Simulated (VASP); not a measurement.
# BN: gap against volume and shear, part 2 of 2

How do the gap and the pressure of BN answer to a change of volume or shape? All runs use LDA. Left out of this account: 1 further run (self-consistent run: a reference on another mesh). The start is a cell from a database of measured crystal structures.

VASP 6.6.1; LDA; plane waves and PAW (B, N).

So far, least gap on mesh and path (eV): step 2 (bands, cell as listed) 4.04; step 3 (cell volume +4.0 %) 4.00; step 4 (cell volume +8.0 %) 3.96; step 5 (bands, sheared, principal strains -2.5, -0.3, +2.9 %) 3.84; step 6 (cell volume -4.0 %) 4.08.

## 7. Bands, volume times 0.92

The cell is scaled evenly once more. A prediction first. A parabola through the 4 pressures of evenly scaled cells so far, P = -4.13 -237.0 t +408 t² GPa with t = ln(V/V₁) and V₁ the volume at scale 1, gives 18.46 GPa at t = -0.0834. A straight line through the gaps, 4.038 -1.02 t eV, gives 4.12 eV.

The input, INCAR:

```
SYSTEM = BN
PREC = Accurate
ENCUT = 520
EDIFF = 1E-06
NELM = 100
ISMEAR = -1
SIGMA = 0.05
LREAL = .FALSE.
ALGO = Normal
GGA = CA
NBANDS = 22
LORBIT = 11
LWAVE = .FALSE.
LCHARG = .FALSE.
KPAR = 4
```

The input, POSCAR:

```
BN
1.0
    2.4353526950      0.0000000000      0.0000000000
   -1.2176763475      2.1090773010      0.0000000000
    0.0000000000      0.0000000000      6.4786086892
B N
2 2
Direct
    0.3333333333      0.6666666667      0.2500000000
    0.6666666667      0.3333333333      0.7500000000
    0.3333333333      0.6666666667      0.7500000000
    0.6666666667      0.3333333333      0.2500000000
```

The input, KPOINTS:

```
Automatic mesh
0
Gamma
11 11 4
0 0 0
```

The input, KPOINTS_OPT:

```
Line mode
16
Line-mode
Reciprocal
  0.00000000   0.00000000   0.00000000 GAMMA
  0.50000000   0.00000000   0.00000000 M

  0.50000000   0.00000000   0.00000000 M
  0.33333333   0.33333333   0.00000000 K

  0.33333333   0.33333333   0.00000000 K
  0.00000000   0.00000000   0.00000000 GAMMA

  0.00000000   0.00000000   0.00000000 GAMMA
  0.00000000   0.00000000   0.50000000 A

  0.00000000   0.00000000   0.50000000 A
  0.50000000   0.00000000   0.50000000 L

  0.50000000   0.00000000   0.50000000 L
  0.33333333   0.33333333   0.50000000 H

  0.33333333   0.33333333   0.50000000 H
  0.00000000   0.00000000   0.50000000 A

  0.50000000   0.00000000   0.50000000 L
  0.50000000   0.00000000   0.00000000 M

  0.33333333   0.33333333   0.00000000 K
  0.33333333   0.33333333   0.50000000 H
```

Potentials, in the order of the species: B and N (LDA family, release 64).

Run with:

```console
mpirun -np 4 vasp_std
```

Wall time 7.8 s (4 MPI ranks of Intel Xeon 6975P-C (Granite Rapids), shared host); peak memory 0.58 GiB.

Numbers from this step:

```yaml
free_energy_toten: -38.45 eV
fermi_energy: 3.841 eV
pressure: 18.72 GPa
least_gap_on_mesh_and_path: 4.115 eV
least_direct_gap_on_mesh_and_path: 4.625 eV
```

Electronic bands along the path, in eV, zero at the valence-band top; v1 is the highest filled band, c1 the lowest empty one:

```tsv
point	v4	v3	v2	v1	c1	c2	c3	c4
Γ	-1.28	-1.28	-1.24	-1.24	5.02	10.56	12.09	12.09
0.53 of the way	-4.92	-3.20	-3.14	-2.74	7.16	8.76	9.38	11.25
M	-4.33	-4.26	-1.67	-0.51	4.12	5.76	10.18	10.80
0.47 of the way	-5.54	-5.45	-1.25	-0.25	4.39	5.62	11.58	12.57
K	-7.18	-7.18	-0.15	-0.15	4.91	4.91	10.48	13.62
0.47 of the way	-4.34	-4.28	-4.28	-2.20	7.94	8.31	8.44	12.94
Γ	-1.28	-1.28	-1.24	-1.24	5.02	10.56	12.09	12.09
0.53 of the way	-1.27	-1.27	-1.25	-1.25	5.91	9.53	12.11	12.11
A	-1.26	-1.26	-1.26	-1.26	7.67	7.67	12.16	12.16
0.47 of the way	-4.30	-4.30	-2.87	-2.87	8.41	8.41	11.13	11.13
L	-4.29	-4.29	-1.07	-1.07	4.66	4.66	10.75	10.75
0.47 of the way	-5.50	-5.50	-0.71	-0.71	4.75	4.75	12.50	12.50
H	-7.19	-7.19	-0.04	-0.04	4.65	4.65	11.81	11.81
0.53 of the way	-3.92	-3.92	-3.70	-3.70	8.38	8.38	11.23	11.23
A	-1.26	-1.26	-1.26	-1.26	7.67	7.67	12.16	12.16
jump to L	-4.29	-4.29	-1.07	-1.07	4.66	4.66	10.75	10.75
0.47 of the way	-4.32	-4.27	-1.47	-0.68	4.23	5.32	10.46	10.81
M	-4.33	-4.26	-1.67	-0.51	4.12	5.76	10.18	10.80
jump to K	-7.18	-7.18	-0.15	-0.15	4.91	4.91	10.48	13.62
0.53 of the way	-7.19	-7.19	-0.09	-0.09	4.76	4.76	10.88	13.11
H	-7.19	-7.19	-0.04	-0.04	4.65	4.65	11.81	11.81
```

Of the projections kept (B, N), the largest for each band there; the rest of the weight can lie on other orbitals:

```tsv
point	v4	v3	v2	v1	c1	c2	c3	c4
Γ	N 0.69	N 0.69	N 0.69	N 0.69	N 1.00	N 0.99	B 0.82	B 0.82
M	N 0.58	N 0.58	N 0.81	N 0.92	B 0.99	B 0.71	N 0.52	B 0.71
K	B 0.52	B 0.52	N 0.98	N 0.98	B 0.94	B 0.94	-	N 0.81
Γ	N 0.69	N 0.69	N 0.69	N 0.69	N 1.00	N 0.99	B 0.82	B 0.82
A	N 0.69	N 0.69	N 0.69	N 0.69	N 0.97	N 0.97	B 0.82	B 0.82
L	N 0.58	N 0.58	N 0.86	N 0.86	B 0.85	B 0.85	B 0.65	B 0.65
```

The gap is 4.12 eV, indirect. That is +0.08 eV from the cell as listed. The pressure is 18.72 GPa. The parabola predicted 18.46 GPa, -0.26 GPa off. The line predicted a gap of 4.12 eV, +0.01 eV off.

## 8. Bands, atoms displaced by up to 0.13 Å

The atoms are moved off their sites at random, as a crude picture of disorder.

INCAR is that of step 7.

The input, POSCAR:

```
BN
1.0
    2.5039900000      0.0000000000      0.0000000000
   -1.2519950000      2.1685189508      0.0000000000
    0.0000000000      0.0000000000      6.6612000000
B N
2 2
Direct
    0.3627380000      0.7201070000      0.2486630000
    0.6501830000      0.3312160000      0.7556490000
    0.3292420000      0.6132660000      0.7499200000
    0.6711900000      0.3386450000      0.2434000000
```

KPOINTS is that of step 7.

KPOINTS_OPT is that of step 7.

Run with:

```console
mpirun -np 4 vasp_std
```

Run time: 23 s. Hardware: 4 MPI ranks; peak memory 1.3 GiB.

This step gave:

```yaml
irreducible_k_points: 243
symmetry_operations: 1
free_energy_toten: -37.83 eV
fermi_energy: 3.467 eV
pressure: 2.422 GPa
least_gap_on_mesh_and_path: 3.449 eV
least_direct_gap_on_mesh_and_path: 4.043 eV
valence_top_at_k: 0, 0, 0.3667
conduction_bottom_at_k: -0.09091, -0.4545, 0
least_direct_gap_at_k: -0.09091, -0.4545, 0
```

Electronic bands along the path, in eV, zero at the valence-band top; v1 is the highest filled band, c1 the lowest empty one:

```tsv
point	v4	v3	v2	v1	c1	c2	c3	c4
Γ	-3.24	-2.83	-0.49	0.00	4.56	9.09	9.61	9.64
0.53 of the way	-4.85	-3.53	-2.95	-2.91	6.52	8.09	8.72	9.21
M	-4.68	-4.28	-2.03	-0.97	4.04	5.56	8.50	9.05
0.53 of the way	-6.05	-5.73	-1.52	-0.65	4.29	5.32	10.29	11.04
K	-7.27	-7.12	-0.65	-0.45	4.32	4.70	10.09	12.06
0.47 of the way	-4.44	-4.27	-4.13	-2.43	7.12	7.59	8.24	9.87
Γ	-3.24	-2.83	-0.49	0.00	4.56	9.09	9.61	9.64
0.47 of the way	-3.24	-2.82	-0.49	0.00	5.18	8.79	9.14	9.61
A	-3.24	-2.82	-0.49	0.00	6.84	7.01	9.12	9.61
0.47 of the way	-4.41	-4.28	-3.16	-2.53	7.57	7.69	9.25	9.69
L	-4.68	-4.28	-1.55	-1.43	4.48	4.66	8.72	9.14
0.47 of the way	-5.79	-5.46	-1.20	-1.10	4.55	4.68	10.32	10.72
H	-7.28	-7.13	-0.50	-0.44	4.24	4.36	11.14	11.23
0.47 of the way	-4.46	-4.15	-3.50	-3.31	7.06	7.65	9.73	10.31
A	-3.24	-2.82	-0.49	0.00	6.84	7.01	9.12	9.61
jump to L	-4.68	-4.28	-1.55	-1.43	4.48	4.66	8.72	9.14
0.47 of the way	-4.68	-4.28	-1.85	-1.13	4.16	5.17	8.63	9.10
M	-4.68	-4.28	-2.03	-0.97	4.04	5.56	8.50	9.05
jump to K	-7.27	-7.12	-0.65	-0.45	4.32	4.70	10.09	12.06
0.47 of the way	-7.27	-7.13	-0.60	-0.43	4.26	4.57	10.34	12.16
H	-7.28	-7.13	-0.50	-0.44	4.24	4.36	11.14	11.23
```

Of the projections kept (B, N), the largest for each band there; the rest of the weight can lie on other orbitals:

```tsv
point	v4	v3	v2	v1	c1	c2	c3	c4
Γ	N 0.61	N 0.63	N 0.79	N 0.83	N 0.98	B 0.89	B 0.87	N 0.96
M	N 0.59	N 0.60	N 0.78	N 0.88	B 0.97	B 0.68	B 0.61	B 0.70
K	B 0.51	B 0.50	N 0.94	N 0.97	B 0.94	B 0.91	B 0.54	N 0.66
Γ	N 0.61	N 0.63	N 0.79	N 0.83	N 0.98	B 0.89	B 0.87	N 0.96
A	N 0.61	N 0.63	N 0.79	N 0.83	N 0.94	N 0.94	B 0.90	B 0.87
L	N 0.59	N 0.60	N 0.82	N 0.83	B 0.83	B 0.80	B 0.69	B 0.68
```

Force by atom:

```tsv
atom	x (eV/Å)	y (eV/Å)	z (eV/Å)	size
B1	-0.05	-5.00	-0.41	5.01
B2	5.35	-4.40	-0.43	6.94
N3	-5.36	4.41	0.41	6.95
N4	0.06	4.99	0.43	5.00
```

The gap is 3.45 eV, indirect. That is -0.59 eV from the cell as listed. The pressure is 2.42 GPa, and the symmetry operations fall from 24 to 1.

## 9. Side by side

```
                                         cell     mesh  pressure (GPa)  gap (eV)  direct gap (eV)
                               cell as listed  11×11×4           -4.15     4.040            4.497
                            volume times 1.04  11×11×4          -12.78     4.000            4.405
                            volume times 1.08  11×11×4          -19.97     3.958            4.316
sheared, principal strains -2.5, -0.3, +2.9 %  11×11×4           -9.41     3.840            4.388
                            volume times 0.96  11×11×4            6.23     4.079            4.571
                            volume times 0.92  11×11×4           18.72     4.115            4.625
              atoms displaced by up to 0.13 Å  11×11×4            2.42     3.449            4.043
```

## 10. Results

| Quantity | Value |
| --- | --- |
| gap, cell as listed | 4.040 eV |
| gap, volume times 1.04 | 4.000 eV |
| gap, volume times 1.08 | 3.958 eV |
| gap, sheared, principal strains -2.5, -0.3, +2.9 % | 3.840 eV |
| gap, volume times 0.96 | 4.079 eV |
| gap, volume times 0.92 | 4.115 eV |
| gap, atoms displaced by up to 0.13 Å | 3.449 eV |
| bulk modulus at the listed volume, shape and positions held | 238 GPa |
| volume deformation potential of the gap | -0.987 eV |

**Reading.** At the listed volume the gap of BN changes by -0.99 eV per unit of ln V, its volume deformation potential under even scaling. A real pressure also changes the shape of this cell, so no pressure coefficient follows. The slope of pressure against ln V at the listed volume gives a bulk modulus of 238 GPa at fixed shape and positions. With sheared, principal strains -2.5, -0.3, +2.9 %, the gap on the common mesh moves by -0.20 eV. With atoms displaced by up to 0.13 Å, the least gap on mesh and path moves by -0.59 eV. A cell with a path of its own may have its gap from unlike samples: sheared, principal strains -2.5, -0.3, +2.9 %. Semilocal functionals usually underestimate gaps.

[Lines on the potential files, build, host, timing and source positions are cut from VASP's logs without a mark.]

[Logs are printed without paths, hosts, clocks, repeated set-up lines and the standing remarks that a program may print on its own settings, such as how far it seeks lower states.]

[Hosts, paths, dates, database ids (printed as entryN), source tags and the programs' standing remarks are cut or masked in the printed files.]

[A measured line is paired with the nearest computed mode of its activity, which favours agreement.]

[In band tables of VASP the shares of atoms and orbitals are scaled to a sum of 1 inside the atoms' spheres.]
